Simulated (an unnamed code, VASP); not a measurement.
## KCrO2: VASP beside the unnamed code

Wanted: the spread between two codes on one cell, functional and k mesh. The cell is taken from a series of runs on this material, whose earlier steps may have relaxed, scaled, displaced or heated it; both programs get it as it stands.

Calculated with the unnamed code; plane waves, with VASP 6.6.1 beside it; PBE0.

In doubt: where a d or f shell is part filled, a hybrid can land on a higher state, so the values of those runs are not to be relied on.

**1. The starting structure**

It takes space group P6_3/mmc (No. 194, hexagonal). Conventional cell: a = 3.060 Å, b = 3.060 Å, c = 11.863 Å, α = 90.00°, β = 90.00°, γ = 120.00°. Nearest to Cr lie 6 O at 2.04 Å. Nearest to K lie 6 O at 2.63 Å. Nearest to O lie 3 Cr at 2.04 Å and 3 K at 2.63 Å. Farther neighbours and most contacts between anions are not listed.

**2. The unnamed code: single point, PBE0**

The unnamed code runs on its default PAW (the set named soft_2) files.

A single point takes one fixed geometry, so differences don't come from the geometry; what else differs is listed under the comparison.

File input.yaml:

```yaml
crystal:
  lattice:
    - [3.0601544397, 0.0, 0.0]
    - [-1.5300772198, 2.6501714843, 0.0]
    - [0.0, 0.0, 11.86256845]
  atoms:
    - { symbol: Cr, position: [0.0, 0.0, 0.0], spin: 2.5 }
    - { symbol: Cr, position: [0.0, 0.0, 0.5], spin: 2.5 }
    - { symbol: K, position: [0.6666666667, 0.3333333333, 0.75] }
    - { symbol: K, position: [0.3333333333, 0.6666666667, 0.25] }
    - { symbol: O, position: [0.3333333333, 0.6666666667, 0.5854178818] }
    - { symbol: O, position: [0.6666666667, 0.3333333333, 0.4145821182] }
    - { symbol: O, position: [0.6666666667, 0.3333333333, 0.0854178818] }
    - { symbol: O, position: [0.3333333333, 0.6666666667, 0.9145821182] }
magnetization:
  spin_polarized: true
kpoints:
  mp_grid: { grid: [5, 5, 2] }
scf:
  lower_state_search: "off"
  occupations: { method: fermi_dirac, width: 0.02 }
hamiltonian:
  xc: pbe0
output:
  efg:
    contact_densities: true
    quadrupole_moments_barn: { Cr: -0.15, K: 0.0603, O: -0.02558 }
  forces: false
```

Command:

```bash
$ dft run input.yaml --threads 4 --pin off --max-ram 8192MiB --backend cpu --events-out ev --progress --plain --runs-dir out
```

Numbers of over 12 decimals in the logs are rounded to 6 here.

Output:

```text
Engine: dft, aarch64-unknown-linux-gnu
Pseudopotentials: kind: paw
Pseudopotential: Cr, paw, valence charge 14, recommended cutoff 420 eV (normal), Cr.paw
Pseudopotential: K, paw, valence charge 9, recommended cutoff 420 eV (normal), K.paw
Pseudopotential: O, paw, valence charge 6, recommended cutoff 420 eV (normal), O.paw
Functional definition: PBE0
  parameter a = 0.25
  parameter kappa = 0.804
  parameter beta = 0.066725
  exchange = (1 - a)*pbe_x(kappa = kappa, mu = beta*pi^2/3) + a*exact_x
  correlation = pbe_c(beta = beta)
Crystal: 8 atoms, lattice volume = 96.205 Å³
Basis set: ecut = 420 eV, 1863 PW (Γ)
Bands: 46, of which v1, the nominal top of the filled ones, is band 35 counted from 1 (34 counted from 0)
Symmetry: 24 space group operations
Space group: P63/mmc (ITA 194), of the structure as read, at distance tolerance 4.6e-5 Å
Magnetic group: BNS 194.263 (UNI 1493), of the structure as read, at distance tolerance 4.6e-5 Å
k-points: 10 of 50
Non-local potential: Cr, projectors of the file, l = 0: 3, l = 1: 2, l = 2: 3, l = 3: 1
Non-local potential: K, projectors of the file, l = 0: 3, l = 1: 2, l = 2: 2
Non-local potential: O, projectors of the file, l = 0: 2, l = 1: 2, l = 2: 1
PAW form: soft (Blöchl's): semilocal exchange-correlation on the pseudo side does not see the compensation charge
PAW frozen core: Cr, regenerated for the run's functional, and the local potential with it (the file was generated under x = pbe(κ = 0.804, μ = 0.219515), c = pbe(β = 0.066725))
PAW frozen core: K, regenerated for the run's functional, and the local potential with it (the file was generated under x = pbe(κ = 0.804, μ = 0.219515), c = pbe(β = 0.066725))
PAW frozen core: O, regenerated for the run's functional, and the local potential with it (the file was generated under x = pbe(κ = 0.804, μ = 0.219515), c = pbe(β = 0.066725))
PAW one-centre angular grid: Cr, 590 points (default); XC on 64 Gauss nodes
PAW one-centre angular grid: K, 110 points (default); XC on 64 Gauss nodes
PAW one-centre angular grid: O, 110 points (default); XC on 64 Gauss nodes
Initial density: superposition of atomic densities (chi_scale 0.1, normalization cell, long waves kept (reshape's long-wave potential 0.19 eV rms))
Starting moments: Σ|m| = 5 μB on 2 of 8 sites
Initial wavefunctions: pseudopotential atomic-orbital guess
Functional: x = pbe(κ = 0.804, μ = 0.219515), c = pbe(β = 0.066725), warm-up for x = 0.75 pbe(κ = 0.804, μ = 0.219515) + 0.25 exact, c = pbe(β = 0.066725)
SCF iter   1: F=—  HF=-12108.754355 eV  |F-HF|=—  |Δ(HF+E_count)|=         —  Δρ=1.47e-1 (↑1.47e-1 ↓5.48e-2)  dr2=9.35e1  dr2_m=3.07e0  M=2.639 μB ∫|m|=3.427 μB  β_m=0.30  ethr=1.00e-1  ⟨swp⟩=6.2  Hψ=2801  notcnv=0
preconditioner: auto → Kerker (q_TF=auto, 2.587 Å⁻¹)  [metal: Δε(μ)=0.016 eV  Ē_g=12.490 eV  σ=0.020 eV  W_gap=0.20  n_scr=26 (ndim 8)  ℏωp=26.8 eV  f_vac=0.000  D(μ)=11.77/eV (n_scr^D=160)]
spin=Collinear: Kerker preconditioning applied to the charge; magnetization (m = ρ↑ − ρ↓) channel mixes plain (no charge-response kernel on spin).
iter 2 solved again at ethr=7.53e-3 eV; its pass at ethr=1.00e-1 eV (dr2=5.27e0 eV) is discarded
SCF iter   2: F=—  HF=-12105.551076 eV  |F-HF|=—  |Δ(HF+E_count)|=    3.20e0  Δρ=7.26e-2 (↑7.26e-2 ↓3.56e-2)  dr2=5.73e0  dr2_m=1.35e0  M=5.982 μB ∫|m|=6.043 μB  β_m=1.00  ethr=7.53e-3  ⟨swp⟩=4.7  Hψ=4055  notcnv=0  defer=6
preconditioner: auto → none  [insulator: Δε(μ)=0.103 eV  Ē_g=11.445 eV  σ=0.020 eV  W_gap=0.86  n_scr=26 (ndim 8)  ℏωp=26.8 eV  f_vac=0.000  D(μ)=0.83/eV (n_scr^D=4)]
SCF iter   3: F=—  HF=-12104.530807 eV  |F-HF|=—  |Δ(HF+E_count)|=    1.02e0  Δρ=2.04e-2 (↑2.04e-2 ↓1.84e-2)  dr2=1.40e0  dr2_m=1.62e-2  M=6.000 μB ∫|m|=6.097 μB  β_m=1.00  ethr=7.53e-3  ⟨swp⟩=4.3  Hψ=2446  notcnv=0  defer=1
SCF iter   4: F=—  HF=-12104.665541 eV  |F-HF|=—  |Δ(HF+E_count)|=   1.35e-1  Δρ=1.04e-2 (↑1.04e-2 ↓9.73e-3)  dr2=3.00e-1  dr2_m=1.02e-3  M=6.000 μB ∫|m|=6.129 μB  β_m=0.30  ethr=1.99e-3  ⟨swp⟩=2.9  Hψ=1916  notcnv=0  defer=1
Mixer restart at iter 4: flushing history
spin-set hold released at iteration 4 (site moments contracting): the magnetisation degrees of freedom join the quasi-Newton model from the next iteration; the mixer history was flushed
SCF iter   5: F=—  HF=-12104.787430 eV  |F-HF|=—  |Δ(HF+E_count)|=   1.22e-1  Δρ=8.89e-3 (↑8.89e-3 ↓6.95e-3)  dr2=8.76e-2  dr2_m=2.39e-3  M=6.000 μB ∫|m|=6.137 μB  β_m=0.48  ethr=4.29e-4  ⟨swp⟩=4.7  Hψ=2344  notcnv=0  defer=4
SCF iter   6: F=—  HF=-12104.966778 eV  |F-HF|=—  |Δ(HF+E_count)|=   1.79e-1  Δρ=8.96e-3 (↑8.96e-3 ↓6.75e-3)  dr2=2.55e-1  dr2_m=1.81e-3  M=6.000 μB ∫|m|=6.119 μB  β_m=0.42  ethr=1.25e-4  ⟨swp⟩=4.6  Hψ=2763  notcnv=0  defer=4
[...]
Initial density: handed on by an earlier stage of this run
Starting moments: Σ|m| = 5 μB on 2 of 8 sites; this step starts from the density that it was given
Initial wavefunctions: those handed on with the density
Functional: x = 0.75 pbe(κ = 0.804, μ = 0.219515) + 0.25 exact, c = pbe(β = 0.066725)
Frozen-core exchange: fock
SCF iter   1: F=—  HF=-12106.828397 eV  |F-HF|=—  |Δ(HF+E_count)|=         —  Δρ=1.30e-2 (↑1.04e-2 ↓1.30e-2)  dr2=6.36e-1  dr2_m=6.24e-3  M=6.000 μB ∫|m|=6.180 μB  β_m=0.30  ethr=6.08e-7  ⟨swp⟩=8.1  Hψ=4861  notcnv=0
[...]
SCF 2 stopped early in 7 iterations: F = -12106.793921 eV  dr2 = 2.26e-5
hybrid outer 1: dexx = +1.560e-1 eV, tail = 4.36e-4 eV
Frozen-core exchange: fock
SCF iter   1: F=—  HF=-12106.793440 eV  |F-HF|=—  |Δ(HF+E_count)|=         —  Δρ=9.55e-5 (↑9.55e-5 ↓4.47e-5)  dr2=1.16e-5  dr2_m=9.66e-7  M=6.000 μB ∫|m|=6.210 μB  β_m=0.30  ethr=3.11e-6  ⟨swp⟩=3.9  Hψ=2125  notcnv=0
preconditioner: auto → none  [insulator: Δε(μ)=5.136 eV  Ē_g=15.615 eV  σ=0.020 eV  W_gap=1.00  n_scr=26 (ndim 8)  ℏωp=26.8 eV  f_vac=0.018  D(μ)=0.00/eV (n_scr^D=0)]
SCF iter   2: F=—  HF=-12106.793449 eV  |F-HF|=—  |Δ(HF+E_count)|=   8.39e-6  Δρ=5.45e-5 (↑5.45e-5 ↓3.22e-5)  dr2=4.22e-6  dr2_m=4.06e-7  M=6.000 μB ∫|m|=6.210 μB  β_m=0.33  ethr=1.51e-8  ⟨swp⟩=4.0  Hψ=2357  notcnv=0
SCF iter   3: F=—  HF=-12106.793450 eV  |F-HF|=—  |Δ(HF+E_count)|=   7.93e-7  Δρ=3.86e-5 (↑3.86e-5 ↓1.95e-5)  dr2=1.51e-6  dr2_m=2.54e-7  M=6.000 μB ∫|m|=6.210 μB  β_m=0.50  ethr=5.16e-9  ⟨swp⟩=2.5  Hψ=1661  notcnv=0  defer=12
SCF iter   4: F=—  HF=-12106.793450 eV  |F-HF|=—  |Δ(HF+E_count)|=   3.75e-7  Δρ=2.24e-5 (↑2.24e-5 ↓2.07e-5)  dr2=1.14e-6  dr2_m=6.85e-8  M=6.000 μB ∫|m|=6.210 μB  β_m=0.70  ethr=2.08e-9  ⟨swp⟩=3.5  Hψ=2127  notcnv=0  defer=9
iter 5 solved again at ethr=1.11e-10 eV; its pass at ethr=1.56e-9 eV (dr2=7.78e-8 eV) is discarded
SCF iter   5: F=-12106.793450 eV  HF=-12106.793450 eV  |F-HF|=6.76e-8  |Δ(HF+E_count)|=   2.80e-7  Δρ=7.66e-6 (↑7.66e-6 ↓3.90e-6)  dr2=8.27e-8  dr2_m=8.07e-9  M=6.000 μB ∫|m|=6.210 μB  ethr=1.11e-10  ⟨swp⟩=3.8  Hψ=3988  notcnv=0  defer=7
SCF 3 converged in 5 iterations: F = -12106.793450 eV  dr2 = 8.27e-8
hybrid outer 2: dexx = +1.207e-5 eV, tail = 4.88e-7 eV, Δε = 7.50e-3 eV (about 2.86e-4 eV left of the loop's levels)
this state was not tested for a lower state beside it, because the functional holds exact exchange (a hybrid, or Hartree-Fock), whose exchange loop this test does not read (fock_operator); the stability check (scf.self_checks: high) cannot read this state: a pseudopotential is PAW: the check reads norm-conserving sets alone
hybrid SCF converged: 2 outer / 12 inner (+9 warm-up), last move |dexx| = 1.21e-5 eV, tail = 4.88e-7 eV
Magnetization: 6.0000 μB (38.0000 up, 32.0000 down)
Absolute magnetization: 6.2128 μB (∫|ρ↑−ρ↓|, with the PAW one-centre terms)
Spin contamination: 0.0411 ħ² per cell (⟨S²⟩ above its minimum at these occupations)
Per-site moments (μB) at R_I (Å): [(2.524207, 0.840148), (2.524207, 0.840148), (-0.000538901, 1.086156), (-0.000538901, 1.086156), (0.00164538, 0.840148), (0.00164538, 0.840148), (0.00164538, 0.840148), (0.00164538, 0.840148)]
Free energy (F): -12106.793450 eV
Frozen-core exchange: fock
Harris-Foulkes:  -12106.793450 eV  (|F-HF|=6.76e-8)
Internal energy: -12106.793450 eV  (E = F + TS)
E sigma→0 (E₀):  -12106.793450 eV
Fermi energy:    11.329128 eV
--- Per-component energies (eV) ---
  E_band       = -758.695244
  E_kinetic    = 1898.293526
  E_local      = -6053.095194  (includes V_loc(G=0)·N_el)
  E_nonlocal   = 372.509709
  E_hartree    = 2477.335722
  E_xc         = -652.644709
  E_vxc        = -820.819483  (∫ρ·V_xc dr)
  E_exx        = -268.709643  (= α·E_x^exact, valence–valence)
  E_paw        = -4514.801725  (= ΣΔE_a)
  E_vpaw       = -572.841998  (= ΣTr[D̂ρ^β])
  E_aug_tail   = 0.009938  (compensation charges beyond the density's cutoff)
  E_ewald      = -5364.939619
  E_core_change = -0.751454  (= ΣΔE_core)
  E_smearing   = -0.000000  (= −TS)
  E_closure    = 0.000000  (closes the sum)
  Σ components = -12106.793450   (vs F -12106.793450, Δ=0.00e0)
--- PAW observables at the nuclei: V_zz in 10²¹ V/m², potentials from the cell's mean, atoms counted from 1 ---
  atom   1  Cr V_zz =    +1.499852   η = 0.0000   by run symmetry: allowed   C_q = -5.4399 MHz
            electrostatic potential = -2858.228596 V   contact ρ = 76250.449093 e/Å³   contact ρ_s (e/Å³): all electrons -2.110340, valence +3.713105
  atom   2  Cr V_zz =    +1.499852   η = 0.0000   by run symmetry: allowed   C_q = -5.4399 MHz
            electrostatic potential = -2858.228596 V   contact ρ = 76250.449093 e/Å³   contact ρ_s (e/Å³): all electrons -2.110340, valence +3.713105
  atom   3  K  V_zz =    -7.372996   η = 0.0000   by run symmetry: allowed   C_q = -10.7502 MHz
            electrostatic potential = -2069.204047 V   contact ρ = 34735.699551 e/Å³   contact ρ_s (e/Å³): all electrons +0.007227, valence +0.005960
  atom   4  K  V_zz =    -7.372996   η = 0.0000   by run symmetry: allowed   C_q = -10.7502 MHz
            electrostatic potential = -2069.204047 V   contact ρ = 34735.699551 e/Å³   contact ρ_s (e/Å³): all electrons +0.007227, valence +0.005960
  atom   5  O  V_zz =    -2.349804   η = 0.0000   by run symmetry: allowed   C_q = +1.4534 MHz
            electrostatic potential = -625.433628 V   contact ρ = 2152.498200 e/Å³   contact ρ_s (e/Å³): all electrons -0.113886, valence -0.110860
  atom   6  O  V_zz =    -2.349804   η = 0.0000   by run symmetry: allowed   C_q = +1.4534 MHz
            electrostatic potential = -625.433628 V   contact ρ = 2152.498200 e/Å³   contact ρ_s (e/Å³): all electrons -0.113886, valence -0.110860
  atom   7  O  V_zz =    -2.349804   η = 0.0000   by run symmetry: allowed   C_q = +1.4534 MHz
            electrostatic potential = -625.433628 V   contact ρ = 2152.498200 e/Å³   contact ρ_s (e/Å³): all electrons -0.113886, valence -0.110860
  atom   8  O  V_zz =    -2.349804   η = 0.0000   by run symmetry: allowed   C_q = +1.4534 MHz
            electrostatic potential = -625.433628 V   contact ρ = 2152.498200 e/Å³   contact ρ_s (e/Å³): all electrons -0.113886, valence -0.110860
--- Band table (eV; the first three rows and the last of 20) ---
  k-point 0 ↑: bands = [... 31 lower, 7.3448, 7.4752, 7.4752, 7.4752, 7.4752, 8.4796, 8.6280, 14.8419, ... 2 higher]
  k-point 1 ↑: bands = [... 31 lower, 7.2340, 7.4754, 7.4754, 7.4754, 7.4754, 8.5687, 8.5687, 15.0624, ... 2 higher]
  k-point 2 ↑: bands = [... 31 lower, 7.2720, 7.6487, 7.8085, 8.1229, 8.1343, 8.6210, 8.7602, 14.1030, ... 2 higher]
  k-point 9 ↓: bands = [... 31 lower, 6.4496, 14.6398, 14.6398, 15.6320, 15.6320, 15.6844, 15.6844, 16.4168, ... 2 higher]
  guard bands above this table: 5 of the run's 46 bands. The solve was not asked for them (output.publish_guard_bands: true or output.eigenvalues: true publishes all)
```

Run time: 20 s. Hardware: 4 threads of Arm Neoverse V2, shared host; peak memory 1.4 GiB.

(Part 1 of 2 ends here.)

[Lines on the potential files, build, host, timing and source positions are cut from VASP's logs without a mark.]

[Logs are printed without paths, hosts, clocks, repeated set-up lines and the standing remarks that a program may print on its own settings, such as how far it seeks lower states.]

[Hosts, paths, dates, database ids (printed as entryN), source tags and the programs' standing remarks are cut or masked in the printed files.]

[VASP runs that did not converge can be left out without a line of their own.]
